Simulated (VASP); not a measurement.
# HCl (Fmm2) in VASP: single point with PBEsol

Aim: the single point of HCl with PBEsol.

Everything below comes from runs of VASP 6.6.1. Logs are shortened: lines on timing, memory, paths and dates and some standing lists are left out, and cuts for length are marked.

## 1. The cell of the first run

The structure is orthorhombic, space group Fmm2 (No. 42). Conventional cell: a = 7.495 Å, b = 7.519 Å, c = 3.066 Å, α = 90.00°, β = 90.00°, γ = 90.00°. Within 1.8 Å of H (site symmetry mm2) lie 2 Cl at 1.33 to 1.73 Å. Within 1.8 Å of Cl (site symmetry mm2) lie 2 H at 1.33 to 1.73 Å.

## 2. Single point, PBEsol (atom 2 (Cl) moved 0.2 Å along x)

Input file INCAR:

```
ALGO = Normal ; EDIFF = 1E-7
ENCUT = 520 ; GGA = PS
ISIF = 2 ; ISMEAR = 0
LASPH = T ; LCHARG = T
LELF = T ; LREAL = F
LVHAR = T ; LWAVE = F
NBANDS = 11 ; NELM = 80
PREC = Accurate ; SIGMA = 0.05
```

Input file KPOINTS:

```
k-points
0
Gamma
  12 12 12
```

Input file POSCAR:

```
HCl
1.0
    0.0000000000      3.7474092391      3.7593685349
    1.5331605381      0.0000000000      3.7593685349
    1.5331605381      3.7474092391      0.0000000000
H Cl
1 1
Direct
    0.0000000000      0.0000000000      0.0000000000
    0.4347752584      0.5652247416      0.5652247416
```

Potentials or basis: VASP PAW PBE potentials, release 64 (H, Cl).

On the command line:

```console
$ cat potpaw_PBE.64/H/POTCAR potpaw_PBE.64/Cl/POTCAR > POTCAR
$ mpirun -np 1 vasp_std > vasp.out
```

OUTCAR:

```text
EDIFF = 1E-7
   ENCUT = 520
   GGA = PS
   ISIF = 2
   ISMEAR = 0
   LASPH = T
   LREAL = F
   NELM = 80
   PREC = Accurate

 ion  position               nearest neighbor table
   1  0.000  0.000  0.000-   2 1.33   2 1.73
   2  0.435  0.565  0.565-   1 1.33   1 1.73

  LATTYP: Found a face centered orthorhombic cell.
 ALAT       =     3.0663210762
 B/A-ratio  =     2.4442379946
 C/A-ratio  =     2.4520384144

  Lattice vectors:

 A1 = (   0.0000000000,   3.7474092391,   3.7593685349)
 A2 = (   1.5331605381,   0.0000000000,   3.7593685349)
 A3 = (   1.5331605381,   3.7474092391,   0.0000000000)

Analysis of symmetry for initial positions (statically):
=====================================================================
 Subroutine PRICEL returns:
 Original cell was already a primitive cell.

 Routine SETGRP: Setting up the symmetry group for a
 face centered orthorhombic supercell.

 Subroutine GETGRP returns: Found  4 space group operations
 (whereof  4 operations were pure point group operations)
 out of a pool of  8 trial point group operations.

The static configuration has the point symmetry C_2v.

Analysis of symmetry for dynamics (positions and initial velocities):
=====================================================================
 Subroutine PRICEL returns:
 Original cell was already a primitive cell.

 Routine SETGRP: Setting up the symmetry group for a
 face centered orthorhombic supercell.

 Subroutine GETGRP returns: Found  4 space group operations
 (whereof  4 operations were pure point group operations)
 out of a pool of  8 trial point group operations.

The dynamic configuration has the point symmetry C_2v.

 Subroutine INISYM returns: Found  4 space group operations
 (whereof  4 operations are pure point group operations),
 and found     1 'primitive' translations

----------------------------------------------------------------------------------------

                                     Primitive cell

  volume of cell :      43.1980

  direct lattice vectors                    reciprocal lattice vectors
     0.000000000  3.747409239  3.759368535    -0.326123708  0.133425513  0.133001060
     1.533160538  0.000000000  3.759368535     0.326123708 -0.133425513  0.133001060
     1.533160538  3.747409239  0.000000000     0.326123708  0.133425513 -0.133001060

  length of vectors
     5.308100205  4.059979436  4.048908154     0.376627565  0.376627565  0.376627565

  position of ions in fractional coordinates (direct lattice)
     0.000000000  0.000000000  0.000000000
     0.434775258  0.565224742  0.565224742

  ion indices of the primitive-cell ions
   primitive index   ion index
                 1           1
                 2           2

----------------------------------------------------------------------------------------

 KPOINTS: k-points

Automatic generation of k-mesh.
 Grid dimensions read from file:
 generate k-points for:   12   12   12

 Generating k-lattice:

  Cartesian coordinates                     Fractional coordinates (reciprocal lattice)
    -0.027176976  0.011118793  0.011083422     0.083333333  0.000000000  0.000000000
     0.027176976 -0.011118793  0.011083422     0.000000000  0.083333333  0.000000000
     0.027176976  0.011118793 -0.011083422     0.000000000  0.000000000  0.083333333

  Length of vectors
     0.031385630  0.031385630  0.031385630

  Shift w.r.t. Gamma in fractional coordinates (k-lattice)
     0.000000000  0.000000000  0.000000000

 Subroutine IBZKPT returns following result:
 ===========================================

 Found    280 irreducible k-points:

 Following reciprocal coordinates:
            Coordinates               Weight
  0.000000  0.000000  0.000000      1.000000
  0.083333  0.000000 -0.000000      8.000000
  0.166667  0.000000  0.000000      8.000000
  0.250000  0.000000  0.000000      8.000000
  0.333333  0.000000  0.000000      8.000000
  0.416667  0.000000  0.000000      8.000000
[... 16 lines left out ...]
  0.500000  0.166667  0.000000      8.000000
 -0.416667  0.166667 -0.000000      8.000000
 [... further k-points ...]
   k-points           NKPTS =    280   k-points in BZ     NKDIM =    280   number of bands    NBANDS=     11
   number of dos      NEDOS =    301   number of ions     NIONS =      2
   total plane-waves  NPLWV =  36000
   dimension x,y,z NGX =    40 NGY =   30 NGZ =   30
   dimension x,y,z NGXF=    80 NGYF=   60 NGZF=   60
   ions per type =               1   1
   NGX,Y,Z   is equivalent  to a cutoff of  12.53, 12.28, 12.32 a.u.
   NGXF,Y,Z  is equivalent  to a cutoff of  25.06, 24.57, 24.64 a.u.
 SYSTEM =  unknown system
   PREC   = accura    normal or accurate (medium, high low for compatibility)
   ISTART =      0    job   : 0-new  1-cont  2-samecut
   ICHARG =      2    charge: 1-file 2-atom 10-const
   ISPIN  =      1    spin polarized calculation?
   LNONCOLLINEAR =      F non collinear calculations
   LSORBIT =      F    spin-orbit coupling
   LASPH  =      T    aspherical Exc in radial PAW
   ENCUT  =  520.0 eV  38.22 Ry    6.18 a.u.   9.87  7.55  7.53*2*pi/ulx,y,z
   NELM   =     80;   NELMIN=  2; NELMDL= -5     # of ELM steps
   EDIFF  = 0.1E-06   stopping-criterion for ELM
   LREAL  =      F    real-space projection
   EDIFFG = 0.1E-05   stopping-criterion for IOM
   NSW    =      0    number of steps for IOM
   IBRION =     -1    ionic relax: 0-MD 1-quasi-New 2-CG
   NFREE  =      0    steps in history (QN), initial steepest desc. (CG)
   ISIF   =      2    stress and relaxation
   ISYM   =      2    0-nonsym 1-usesym 2-fastsym
   POTIM  = 0.5000    time-step for ionic-motion
   TEBEG  =    0.0;   TEEND  =   0.0 temperature during run
   PSTRESS=    0.0 pullay stress
   NELECT =       8.0000    total number of electrons
   NUPDOWN=      -1.0000    fix difference up-down
   EMIN   =  10.00;   EMAX   =-10.00  energy-range for DOS
   EFERMI =   0.00;   METHOD = LEGACY
   ISMEAR =     0;   SIGMA  =   0.05  broadening in eV -4-tet -1-fermi 0-gaus
   EFERMI_NEDOS =   21; number of points for ismear=-14 and -15
   IALGO  =     38    algorithm
   IMIX   =      4    mixing-type and parameters
     AMIX     =   0.40;   BMIX     =  1.00
     AMIX_MAG =   1.60;   BMIX_MAG =  1.00
  volume/ion in A,a.u.               =      21.60       145.76
  Fermi-wavevector in a.u.,A,eV,Ry     =   0.933147  1.763393 11.847466  0.870764
  Thomas-Fermi vector in A             =   2.059819
   LORBIT       =      0    0 simple, 1 ext, 2 COOP (PROOUT), +10 PAW based schemes
   GGA     = PS    functional components
   LHFCALC =     F    Hartree Fock is set to
   AEXX    =    0.0000 exact exchange contribution
   IVDW    =     0    specifies the selected vdW correction
   LEPSILON=     F    determine dielectric tensor
   LRPA    =     F    only Hartree local field effects (RPA)
 non-spin polarized calculation
 Gauss-broadening in eV      SIGMA  =   0.05
  energy-cutoff  :      520.00
  volume of cell :       43.20
 maximum number of plane-waves:      1184
   NGX = 19   NGY = 15   NGZ = 15

 number of electron       7.9999999 magnetization

 Free energy of the ion-electron system (eV)
  ---------------------------------------------------
  ext. energy  EPLUGINS =         0.00000000
  ---------------------------------------------------
  free energy    TOTEN  =        -5.90491757 eV

  energy without entropy =       -5.90491757  energy(sigma->0) =       -5.90491757

 E-fermi :  -3.0280     XC(G=0):  -6.7131

 val. band max:       -3.2327449710   @ k =   0.5000  -0.3333   0.1667
 cond. band min:       0.9419997672   @ k =   0.0000   0.5000   0.5000
 fundamental gap:      4.1747447382
 Fermi energy:        -3.0279985010

 k-point     1 :       0.0000    0.0000    0.0000
  band No.  band energies     occupation
      1     -17.7058      2.00000
      2      -4.3952      2.00000
      3      -3.6533      2.00000
      4      -3.6415      2.00000
      5       1.2147      0.00000
      6       3.6042      0.00000
      7       7.5504      0.00000
      8      13.1374      0.00000
      9      13.5159      0.00000
     10      13.5273      0.00000
     11      13.9117      0.00000

 k-point     2 :       0.0833    0.0000   -0.0000
  band No.  band energies     occupation
      1     -17.6275      2.00000
      2      -5.0672      2.00000
      3      -3.6406      2.00000
      4      -3.6267      2.00000
      5       2.0448      0.00000
      6       3.8042      0.00000
      7       7.6853      0.00000
      8      11.9365      0.00000
      9      12.0322      0.00000
     10      13.0071      0.00000
     11      15.1544      0.00000

 k-point     3 :       0.1667    0.0000    0.0000
  band No.  band energies     occupation
      1     -17.3998      2.00000
      2      -6.4368      2.00000
      3      -3.6059      2.00000
      4      -3.5767      2.00000
      5       3.7785      0.00000
      6       4.4808      0.00000
      7       8.0013      0.00000
      8      10.3468      0.00000
      9      10.5806      0.00000
     10      12.5786      0.00000
     11      15.4359      0.00000

 k-point     4 :       0.2500    0.0000    0.0000
  band No.  band energies     occupation
      1     -17.0488      2.00000
      2      -7.8712      2.00000
      3      -3.5448      2.00000
      4      -3.4984      2.00000
      5       4.8995      0.00000
      6       6.3809      0.00000
      7       7.9637      0.00000
      8       9.1295      0.00000
      9      10.0410      0.00000
     10      12.0992      0.00000
     11      14.7271      0.00000

 k-point     5 :       0.3333    0.0000    0.0000
  band No.  band energies     occupation
      1     -16.6318      2.00000
      2      -9.1180      2.00000
      3      -3.4645      2.00000
      4      -3.4100      2.00000
      5       5.5235      0.00000
      6       7.2786      0.00000
      7       8.5020      0.00000
      8       8.9011      0.00000
      9      10.7706      0.00000
     10      11.7229      0.00000
     11      13.7700      0.00000
[... 211 lines left out ...]
 k-point    21 :       0.3333    0.1667    0.0000
  band No.  band energies     occupation
      1     -17.3588      2.00000
      2      -6.4649      2.00000
      3      -4.0784      2.00000
      4      -3.5386      2.00000
      5       3.8501      0.00000
      6       5.2443      0.00000
      7       8.0868      0.00000
      8      10.1575      0.00000
      9      11.2990      0.00000
     10      11.8765      0.00000
     11      14.3358      0.00000

 k-point    22 :       0.4167    0.1667    0.0000
  band No.  band energies     occupation
      1     -17.0070      2.00000
      2      -7.9024      2.00000
      3      -3.9677      2.00000
      4      -3.4687      2.00000
      5       5.6079      0.00000
      6       6.3954      0.00000
      7       7.8518      0.00000
      8       9.2269      0.00000
      9      10.7686      0.00000
     10      11.8637      0.00000
     11      14.6559      0.00000

 k-point    23 :       0.5000    0.1667    0.0000
  band No.  band energies     occupation
      1     -16.5964      2.00000
      2      -9.1458      2.00000
      3      -3.7743      2.00000
      4      -3.3947      2.00000
      5       6.0058      0.00000
      6       7.1782      0.00000
      7       8.5835      0.00000
      8       9.3343      0.00000
      9      10.5470      0.00000
     10      12.6150      0.00000
     11      13.9148      0.00000

 k-point    24 :      -0.4167    0.1667   -0.0000
  band No.  band energies     occupation
      1     -16.2408      2.00000
      2     -10.0174      2.00000
      3      -3.5470      2.00000
      4      -3.3420      2.00000
      5       5.9213      0.00000
      6       6.6345      0.00000
      7       9.5546      0.00000
      8      10.6479      0.00000
      9      10.9219      0.00000
     10      12.8253      0.00000
     11      13.4510      0.00000

 [... further k-points ...]
[... 5 lines left out ...]
  --------------------------------------------------------------------------------------
  -------------------------------------------------------------------------------------
  Total        2.3225822     -0.0175918     -0.0197806      0.0000000      0.0000000      0.0000000
  in kB       86.1426091     -0.6524665     -0.7336456      0.0000000      0.0000000      0.0000000
  external PRESSURE =      28.2521657 kB  Pullay stress =       0.0000000 kB

 VOLUME and BASIS-vectors are now :
 -----------------------------------------------------------------------------
  energy-cutoff  :      520.00
  volume of cell :       43.20
      direct lattice vectors                 reciprocal lattice vectors
     0.000000000  3.747409239  3.759368535    -0.326123708  0.133425513  0.133001060
     1.533160538  0.000000000  3.759368535     0.326123708 -0.133425513  0.133001060
     1.533160538  3.747409239  0.000000000     0.326123708  0.133425513 -0.133001060

 POSITION                                       TOTAL-FORCE (eV/Angst)
 -----------------------------------------------------------------------------------
      0.00000      0.00000      0.00000        -0.499197      0.000000      0.000000
      1.73316      3.74741      3.75937         0.499197      0.000000      0.000000
 -----------------------------------------------------------------------------------
    total drift:                               -0.000032     -0.000003     -0.000004

  FREE ENERGIE OF THE ION-ELECTRON SYSTEM (eV)
  ---------------------------------------------------
  free  energy   TOTEN  =        -5.9049175735 eV

  energy  without entropy=       -5.9049175735  energy(sigma->0) =       -5.90491757
```

It took 86 s on 1 thread of Intel Xeon 6975P-C (Granite Rapids), shared host; peak memory 0.25 GiB.

Results:

- Free energy: -5.9049 eV
- Pressure: 2.8 GPa
- Largest force: 0.499 eV/Å
- Band gap on the k mesh: 4.17 eV (least direct gap 4.62 eV)

Forces on the atoms (eV/Å):
```
H   -0.499  0.000  0.000
Cl   0.499  0.000  0.000
```

Levels at points of the mesh, in eV from the valence-band top:
| k point | band 1 | band 2 | band 3 | band 4 | band 5 | band 6 | band 7 | band 8 | band 9 |
| --- | --- | --- | --- | --- | --- | --- | --- | --- | --- |
| (0.00, 0.00, 0.00) | -14.47 | -1.16 | -0.42 | -0.41 | 4.45 | 6.84 | 10.78 | 16.37 | 16.75 |
| (0.50, 0.00, 0.00) | -12.87 | -7.10 | -0.13 | -0.08 | 8.79 | 9.72 | 12.83 | 14.55 | 15.11 |
| (0.50, 0.50, 0.00) | -14.37 | -1.58 | -1.20 | -0.30 | 4.32 | 9.64 | 10.55 | 13.48 | 16.35 |
| (0.50, 0.00, 0.50) | -14.37 | -1.59 | -1.21 | -0.31 | 4.31 | 9.65 | 10.57 | 13.44 | 16.35 |
| (0.00, 0.50, 0.50) | -14.28 | -1.34 | -1.32 | -1.26 | 4.17 | 8.52 | 13.65 | 13.67 | 18.01 |

Caveat: the cell differs from its parent crystal (atom 2 (Cl) moved 0.2 Å along x); the stress differs along the axes, from -0 to 9 GPa; this functional lacks dispersion, which holds the molecules together, so the pressure and a relaxed volume are unreliable; the PAW data sets were made with another functional, which shifts forces and pressure a little.
